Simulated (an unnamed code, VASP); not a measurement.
## Cr2SbP in two plane-wave programs

Aim: how closely do two programs agree when they are given the same cell, functional and k mesh? The cell is invented: As first built, before any earlier steps moved the atoms (in the runner's words): it takes the Cr2SbAs structure with some of its atoms replaced by other elements, volume scaled by an estimate. It may not be a known or stable phase. The cell is taken from a series of VASP runs on this material, whose earlier steps may have relaxed, scaled or displaced it; both programs get it as it stands.

Method: plane waves, with VASP 6.6.1 beside it; band structure at r2SCAN with D3(BJ), DFT+U and single point at r2SCAN with D3(BJ), DFT+U, in the unnamed code.

### Step 1. The starting structure

The structure is hexagonal, space group P-6m2 (No. 187). The conventional cell has a = 3.577 Å, b = 3.577 Å, c = 7.117 Å, α = 90.00°, β = 90.00°, γ = 120.00°. Nearest to Sb lie 6 Cr at 2.93 Å. Nearest to Cr lie 3 P at 2.54 Å and 3 Sb at 2.93 Å and 1 Cr at 2.96 Å. Nearest to P lie 6 Cr at 2.54 Å. As first built, before any earlier steps moved the atoms (in the runner's words): sites of the Cr2SbAs structure (space group 187) filled with other elements, volume scaled by an estimate. Farther neighbours are not listed.

### Step 2. The unnamed code: band structure, r2SCAN with D3(BJ), DFT+U

The unnamed code runs on its default PAW (the set named soft_2) files.

With cell and atoms fixed, the geometry can't cause a difference; cores, projectors, grids and the points listed under the comparison can.

The input, input.yaml:

```yaml
crystal:
  lattice:
    - [3.5773215348, -3.76e-08, 0.0]
    - [-1.7886603286, 3.0980508534, 0.0]
    - [0.0, 0.0, 7.1173283687]
  atoms:
    - { symbol: Sb, position: [0.0, 0.0, 0.0], spin: -0.176 }
    - { symbol: Cr, position: [0.66666667, 0.33333333, 0.7078437096], spin: 3.981 }
    - { symbol: Cr, position: [0.66666667, 0.33333333, 0.2921562904], spin: 3.981 }
    - { symbol: P, position: [0.33333333, 0.66666667, 0.5], spin: -0.478 }
hamiltonian:
  xc: r2scan
  pseudopotentials: { kind: paw }
  dispersion: d3bj
  hubbard: { sites: [{ species: Cr, l: d, u_eff: 6.2 }] }
magnetization:
  spin_polarized: true
kpoints:
  mp_grid: { grid: [7, 7, 3] }
  band_path:
    path:
      - [0.0, 0.0, 0.0]
      - [0.13333, 0.0, 0.0]
      - [0.3, 0.0, 0.0]
      - [0.46667, 0.0, 0.0]
      - [0.46667, 0.06667, 0.0]
      - [0.41111, 0.17778, 0.0]
      - [0.35556, 0.28889, 0.0]
      - [0.28889, 0.28889, 0.0]
      - [0.17778, 0.17778, 0.0]
      - [0.06667, 0.06667, 0.0]
      - [0.0, 0.0, 0.03333]
      - [0.0, 0.0, 0.2]
      - [0.0, 0.0, 0.36667]
      - [0.0, 0.0, 0.5]
      - [0.16667, 0.0, 0.5]
      - [0.3, 0.0, 0.5]
      - [0.46667, 0.0, 0.5]
      - [0.46667, 0.06667, 0.5]
      - [0.41111, 0.17778, 0.5]
      - [0.35556, 0.28889, 0.5]
      - [0.28889, 0.28889, 0.5]
      - [0.17778, 0.17778, 0.5]
      - [0.06667, 0.06667, 0.5]
      - [0.5, 0.0, 0.46667]
      - [0.5, 0.0, 0.3]
      - [0.5, 0.0, 0.13333]
      - [0.33333, 0.33333, 0.0]
      - [0.33333, 0.33333, 0.16667]
      - [0.33333, 0.33333, 0.33333]
      - [0.33333, 0.33333, 0.5]
    npoints: 1
scf:
  occupations: { method: fermi_dirac, width: 0.05 }
  n_extra_bands: 14
output:
  forces: true
  stress: true
  eigenvalues: true
```

Command:

```bash
dft run input.yaml --threads 2 --pin off --max-ram 4608MiB --backend cpu --events-out ev --progress --plain --runs-dir out
```

Numbers of over 12 decimals in the logs are rounded to 6 here.

What it wrote:

```text
Warning: the atoms were moved onto the symmetric positions of the space group found under crystal.symmetry.tolerance 1.0e-5 (fractional; no operation is sought that the atoms, as they stand in a round, miss by more than twice it, and no atom is moved by as much as it), and the run uses the moved positions. Before a round's move an operation carried an atom to 4.47e-8 Å from where it should land, the largest such dist [...]
Warning: the engine holds no damping parameters fitted to this dispersion correction and functional, so the run takes those fitted to r2scan beside the three-body term, which d3bj leaves out (hamiltonian.dispersion, under Limitations)
Sb: projections on atomic orbitals take those of the free atom [Kr] 4d10 5s2 5p3, of charge +0.00 (hamiltonian.pseudopotentials.projection_atoms); the dataset's partial waves leave at most 3.6e-6 of an orbital's norm unspanned inside its sphere
Cr: projections on atomic orbitals take those of the free atom [Ne] 3s2 3p6 3d5 4s1, of charge +0.00 (hamiltonian.pseudopotentials.projection_atoms); the dataset's partial waves leave at most 7.0e-7 of an orbital's norm unspanned inside its sphere
P: projections on atomic orbitals take those of the free atom [Ne] 3s2 3p3, of charge +0.00 (hamiltonian.pseudopotentials.projection_atoms); the dataset's partial waves leave at most 1.0e-7 of an orbital's norm unspanned inside its sphere
scf.n_extra_bands = 14 over 24 filled bands (N_el = 48.0): the run solves 38 bands
Engine: dft, aarch64-unknown-linux-gnu
Pseudopotentials: kind: paw
Pseudopotential: Sb, paw, valence charge 15, recommended cutoff 500 eV (meta_gga), Sb.paw
Pseudopotential: Cr, paw, valence charge 14, recommended cutoff 500 eV (meta_gga), Cr.paw
Pseudopotential: P, paw, valence charge 5, recommended cutoff 500 eV (meta_gga), P.paw
Functional definition: r2SCAN
  parameter k0 = 0.174
  parameter k1 = 0.065
  parameter a1 = 4.9479
  exchange = r2scan_x(k0 = k0, k1 = k1, a1 = a1)
  correlation = r2scan_c
Crystal: 4 atoms, lattice volume = 78.879 Å³
Basis set: ecut = 500 eV, 2041 PW (Γ), exchange–correlation on 108×108×216 points (64 copies of the dense FFT grid, shifted against one another)
Bands: 38, of which v1, the nominal top of the filled ones, is band 24 counted from 1 (23 counted from 0)
Symmetry: 12 space group operations
Space group: P-6m2 (ITA 187), of the structure as read, at distance tolerance 4.3e-5 Å
Magnetic group: BNS 187.209 (UNI 1439), of the structure as read, at distance tolerance 4.3e-5 Å
k-points: 16 of 147 (time reversal used)
Non-local potential: Sb, projectors of the file, l = 0: 2, l = 1: 2, l = 2: 2, l = 3: 2
Non-local potential: Cr, projectors of the file, l = 0: 3, l = 1: 2, l = 2: 3, l = 3: 1
Non-local potential: P, projectors of the file, l = 0: 2, l = 1: 2, l = 2: 2
PAW form: soft (Blöchl's): semilocal exchange-correlation on the pseudo side does not see the compensation charge
PAW frozen core: Sb, regenerated for the run's functional (the file was generated under x = pbe(κ = 0.804, μ = 0.219515), c = pbe(β = 0.066725))
PAW frozen core: Cr, regenerated for the run's functional (the file was generated under x = pbe(κ = 0.804, μ = 0.219515), c = pbe(β = 0.066725))
PAW frozen core: P, regenerated for the run's functional (the file was generated under x = pbe(κ = 0.804, μ = 0.219515), c = pbe(β = 0.066725))
PAW one-centre angular grid: Sb, 590 points (default); XC on 160 Gauss nodes
PAW one-centre angular grid: Cr, 590 points (default); XC on 160 Gauss nodes
PAW one-centre angular grid: P, 302 points (default); XC on 160 Gauss nodes
Initial density: superposition of atomic densities (chi_scale 0.1, normalization cell)
Starting moments: Σ|m| = 8.616 μB on 4 of 4 sites
Initial wavefunctions: pseudopotential atomic-orbital guess
Functional: x = r2scan, c = r2scan; τ floored in thin density (d = 2e-4 eV/Å³)
SCF iter   1: F=—  HF=-14019.671509 eV  |F-HF|=—  |Δ(HF+E_count)|=         —  Δρ=5.42e-2 (↑5.42e-2 ↓3.15e-2)  dr2=4.55e0  dr2_τ=5.30e-2  dr2_m=7.97e-1  M=7.310 μB ∫|m|=8.800 μB  β_m=1.00  ethr=3.10e-3  ⟨swp⟩=7.5  Hψ=5645  notcnv=0  defer=9
preconditioner: auto → Kerker (q_TF=auto, 2.512 Å⁻¹)  [metal: Δε(μ)=0.042 eV  Ē_g=10.869 eV  σ=0.050 eV  W_gap=0.20  n_scr=22 (ndim 8)  ℏωp=19.6 eV  f_vac=0.000  D(μ)=1.54/eV (n_scr^D=4)]
spin=Collinear: Kerker preconditioning applied to the charge; magnetization (m = ρ↑ − ρ↓) channel mixes plain (no charge-response kernel on spin).
SCF iter   2: F=—  HF=-14020.991198 eV  |F-HF|=—  |Δ(HF+E_count)|=    1.32e0  Δρ=2.26e-2 (↑9.94e-3 ↓2.26e-2)  dr2=1.73e0  dr2_τ=2.64e-3  dr2_m=5.86e-2  M=7.319 μB ∫|m|=9.385 μB  β_m=1.00  ethr=3.10e-3  ⟨swp⟩=3.0  Hψ=2349  notcnv=0  defer=143  κ⁻¹=1.0e0(r=1)
SCF iter   3: F=—  HF=-14020.715639 eV  |F-HF|=—  |Δ(HF+E_count)|=   2.76e-1  Δρ=1.17e-2 (↑1.17e-2 ↓1.01e-2)  dr2=5.02e-1  dr2_τ=3.42e-3  dr2_m=3.85e-2  M=7.311 μB ∫|m|=9.701 μB  β_m=1.00  ethr=3.10e-3  ⟨swp⟩=2.2  Hψ=1516  notcnv=0  defer=144  κ⁻¹=2.7e-2(r=2)
[...]
SCF iter  11: F=—  HF=-14020.767948 eV  |F-HF|=—  |Δ(HF+E_count)|=   1.20e-3  Δρ=5.05e-4 (↑5.05e-4 ↓5.04e-4)  dr2=1.05e-5  dr2_τ=2.94e-6  dr2_m=1.82e-4  M=7.306 μB ∫|m|=9.807 μB  β_m=1.20  ethr=1.16e-7  ⟨swp⟩=2.2  Hψ=1992  notcnv=0  defer=144
Mixer restart at iter 11: flushing history
spin-set hold released at iteration 11 (site moments contracting): the magnetisation degrees of freedom join the quasi-Newton model from the next iteration; the mixer history was flushed
SCF iter  12: F=—  HF=-14020.768941 eV  |F-HF|=—  |Δ(HF+E_count)|=   9.93e-4  Δρ=1.36e-4 (↑1.36e-4 ↓8.10e-5)  dr2=7.33e-5  dr2_τ=9.51e-7  dr2_m=5.10e-6  M=7.306 μB ∫|m|=9.820 μB  β_m=1.20  ethr=2.18e-8  ⟨swp⟩=3.4  Hψ=2250  notcnv=0  defer=144  κ⁻¹=1.0e0(r=1)
SCF iter  13: F=—  HF=-14020.769179 eV  |F-HF|=—  |Δ(HF+E_count)|=   2.38e-4  Δρ=6.97e-5 (↑6.97e-5 ↓6.14e-5)  dr2=5.69e-5  dr2_τ=9.11e-8  dr2_m=3.00e-7  M=7.306 μB ∫|m|=9.823 μB  β_m=1.20  ethr=2.18e-8  ⟨swp⟩=2.5  Hψ=1889  notcnv=0  defer=144  κ⁻¹=6.7e-2(r=2)
SCF iter  14: F=—  HF=-14020.769396 eV  |F-HF|=—  |Δ(HF+E_count)|=   2.17e-4  Δρ=3.40e-5 (↑3.40e-5 ↓3.08e-5)  dr2=8.92e-6  dr2_τ=4.30e-8  dr2_m=2.76e-7  M=7.306 μB ∫|m|=9.826 μB  β_m=1.20  ethr=2.18e-8  ⟨swp⟩=2.5  Hψ=1879  notcnv=0  defer=144  κ⁻¹=7.8e-3(r=3)
SCF iter  15: F=—  HF=-14020.769397 eV  |F-HF|=—  |Δ(HF+E_count)|=   8.09e-7  Δρ=2.00e-5 (↑1.86e-5 ↓2.00e-5)  dr2=3.84e-6  dr2_τ=1.57e-8  dr2_m=2.94e-8  M=7.306 μB ∫|m|=9.826 μB  β_m=1.20  ethr=1.86e-8  ⟨swp⟩=2.0  Hψ=1394  notcnv=0  defer=144  κ⁻¹=2.4e-3(r=4)
SCF iter  16: F=—  HF=-14020.769397 eV  |F-HF|=—  |Δ(HF+E_count)|=   1.83e-7  Δρ=1.53e-5 (↑1.31e-5 ↓1.53e-5)  dr2=1.74e-6  dr2_τ=7.22e-9  dr2_m=3.38e-8  M=7.306 μB ∫|m|=9.826 μB  β_m=1.20  ethr=8.00e-9  ⟨swp⟩=1.1  Hψ=1076  notcnv=0  defer=144  κ⁻¹=1.2e-3(r=5)
SCF iter  17: F=—  HF=-14020.769397 eV  |F-HF|=—  |Δ(HF+E_count)|=   1.21e-7  Δρ=8.08e-6 (↑4.94e-6 ↓8.08e-6)  dr2=1.61e-7  dr2_τ=1.90e-9  dr2_m=9.93e-9  M=7.306 μB ∫|m|=9.826 μB  β_m=1.20  ethr=3.63e-9  ⟨swp⟩=2.3  Hψ=1570  notcnv=0  defer=144  κ⁻¹=2.6e-4(r=6)
SCF iter  18: F=-14020.769397 eV  HF=-14020.769397 eV  |F-HF|=2.28e-8  |Δ(HF+E_count)|=   9.53e-9  Δρ=4.35e-6 (↑4.24e-6 ↓4.35e-6)  dr2=6.25e-8  dr2_τ=1.28e-9  dr2_m=2.96e-10  M=7.306 μB ∫|m|=9.826 μB  ethr=2.08e-10  ⟨swp⟩=12.0  Hψ=5921  notcnv=0
WARN: dispersion: an atom stands within reach of a switch of its C6 between two reference coordination numbers of its element: through that C6 alone, e_disp changes by 0.025 eV or more while the distances to its neighbours run over a stretch of 0.05 Å that contains this geometry (sites counted from 0 in the run's list of atoms or, in a supercell that it derives, in that cell's: here a list of 4) — site 1 (Cr): coordination number 5.931 (about 5.56 to 6.30 with every neighbour 0.05 Å farther or nearer), switch near 6.223 between the references 1.827 (weight 1.00) and 10.619 (weight 0.00), e_disp changing by some 0.12 eV; [rest of the remark cut]
SCF 1 converged in 18 iterations: F = -14020.769397 eV  dr2 = 6.25e-8
  greatest PAW one-centre occupation: 1.002 electrons in one spin orbital (limit 2), on the Cr atom at site 2 (counted from 0), in its partial waves of l = 1
this state was not tested for a lower state beside it, because the mixer in use, unlike msr1, does not test its closes by its own steps (another_mixer; see scf.mixing.algorithm and scf.lower_state_search)
NSCF: frozen V_eff on 30 k-points
SCF converged after 18 iterations
Magnetization: 7.3061 μB (27.6531 up, 20.3469 down)
Absolute magnetization: 9.8301 μB (∫|ρ↑−ρ↓|, with the PAW one-centre terms)
Spin contamination: 1.2112 ħ² per cell (⟨S²⟩ above its minimum at these occupations)
Per-site moments (μB) at R_I (Å): [(-0.271423, 1.208951), (3.823562, 1.047949), (3.823562, 1.047949), (-0.685008, 1.047949)]
Free energy (F): -14020.769397 eV
Harris-Foulkes:  -14020.769397 eV  (|F-HF|=2.28e-8)
Internal energy: -14020.760103 eV  (E = F + TS)
E sigma→0 (E₀):  -14020.764750 eV
Entropy (-TS):   -0.009294 eV (-2.324 meV/atom)
Fermi energy:    10.855872 eV
--- Per-component energies (eV) ---
  E_band       = -675.308943
  E_kinetic    = 966.932615
  E_local      = -5051.571691  (includes V_loc(G=0)·N_el)
  E_nonlocal   = 574.117497
  E_hartree    = 2210.834796
  E_xc         = -457.804553
  E_vxc        = -563.785525  (∫ρ·V_xc dr)
  E_hubbard    = 3.400315  (on-site DFT+U / exact-exchange correction)
  E_vhub       = -23.636001  (the Hubbard potential's part of the band-sum identity)
  E_paw        = -7599.878752  (= ΣΔE_a)
  E_vpaw       = -1034.434552  (= ΣTr[D̂ρ^β])
  E_aug_tail   = 0.000474  (compensation charges beyond the density's cutoff)
  E_vtau       = 35.396084  (kinetic-family band-sum trace: ∫τ·v_τ [+ j·A + Jᵃ·Aᵃ] dr)
  E_ewald      = -4665.670875
  E_disp       = -0.990468  (pairwise vdW)
  E_core_change = -0.129460  (= ΣΔE_core)
  E_smearing   = -0.009294  (= −TS)
  E_closure    = 0.000000  (closes the sum)
  Σ components = -14020.769397   (vs F -14020.769397, Δ=0.00e0)
--- Forces (eV/Å), atoms counted from 1 ---
  atom   1  Sb     0.00000000     0.00000000     0.00000000
  atom   2  Cr     0.00000000     0.00000000    -0.10218873
  atom   3  Cr     0.00000000     0.00000000     0.10218873
  atom   4  P     -0.00000000     0.00000000     0.00000000
  max |Σ_I F_I| component: 6.01e-17 eV/Å
--- Stress (GPa, compression-positive) ---
        2.094153       0.000000       0.000000
        0.000000       2.094153       0.000000
        0.000000       0.000000       4.516955
  P = ⅓ Tr σ = 2.9018 GPa (29.018 kbar)
--- Band table (eV; the first three rows and the last of 32) ---
  k-point 0 ↑: bands = [... 20 lower, 6.8634, 7.0385, 7.0385, 7.6265, 8.1022, 8.1022, 11.2954, 13.4358, ... 10 higher]
  k-point 1 ↑: bands = [... 20 lower, 6.8233, 7.1064, 7.1064, 7.5001, 7.9749, 7.9749, 10.2197, 13.7629, ... 10 higher]
  k-point 2 ↑: bands = [... 20 lower, 6.9638, 6.9910, 7.0915, 7.4349, 8.0885, 8.1282, 11.7586, 11.8945, ... 10 higher]
  k-point 15 ↓: bands = [... 20 lower, 9.4607, 14.7477, 15.3420, 16.0574, 16.9525, 17.3139, 17.4928, 18.1276, ... 10 higher]
Occupation matrices written to <dir>
```

It took 56 s on 2 threads of Arm Neoverse N1, shared host; peak memory 0.58 GiB.

[end of part 1 of 3]

[Lines on the potential files, build, host, timing and source positions are cut from VASP's logs without a mark.]

[Logs are printed without paths, hosts, clocks, repeated set-up lines and the standing remarks that a program may print on its own settings, such as how far it seeks lower states.]

[Hosts, paths, dates, database ids (printed as entryN), source tags and the programs' standing remarks are cut or masked in the printed files.]
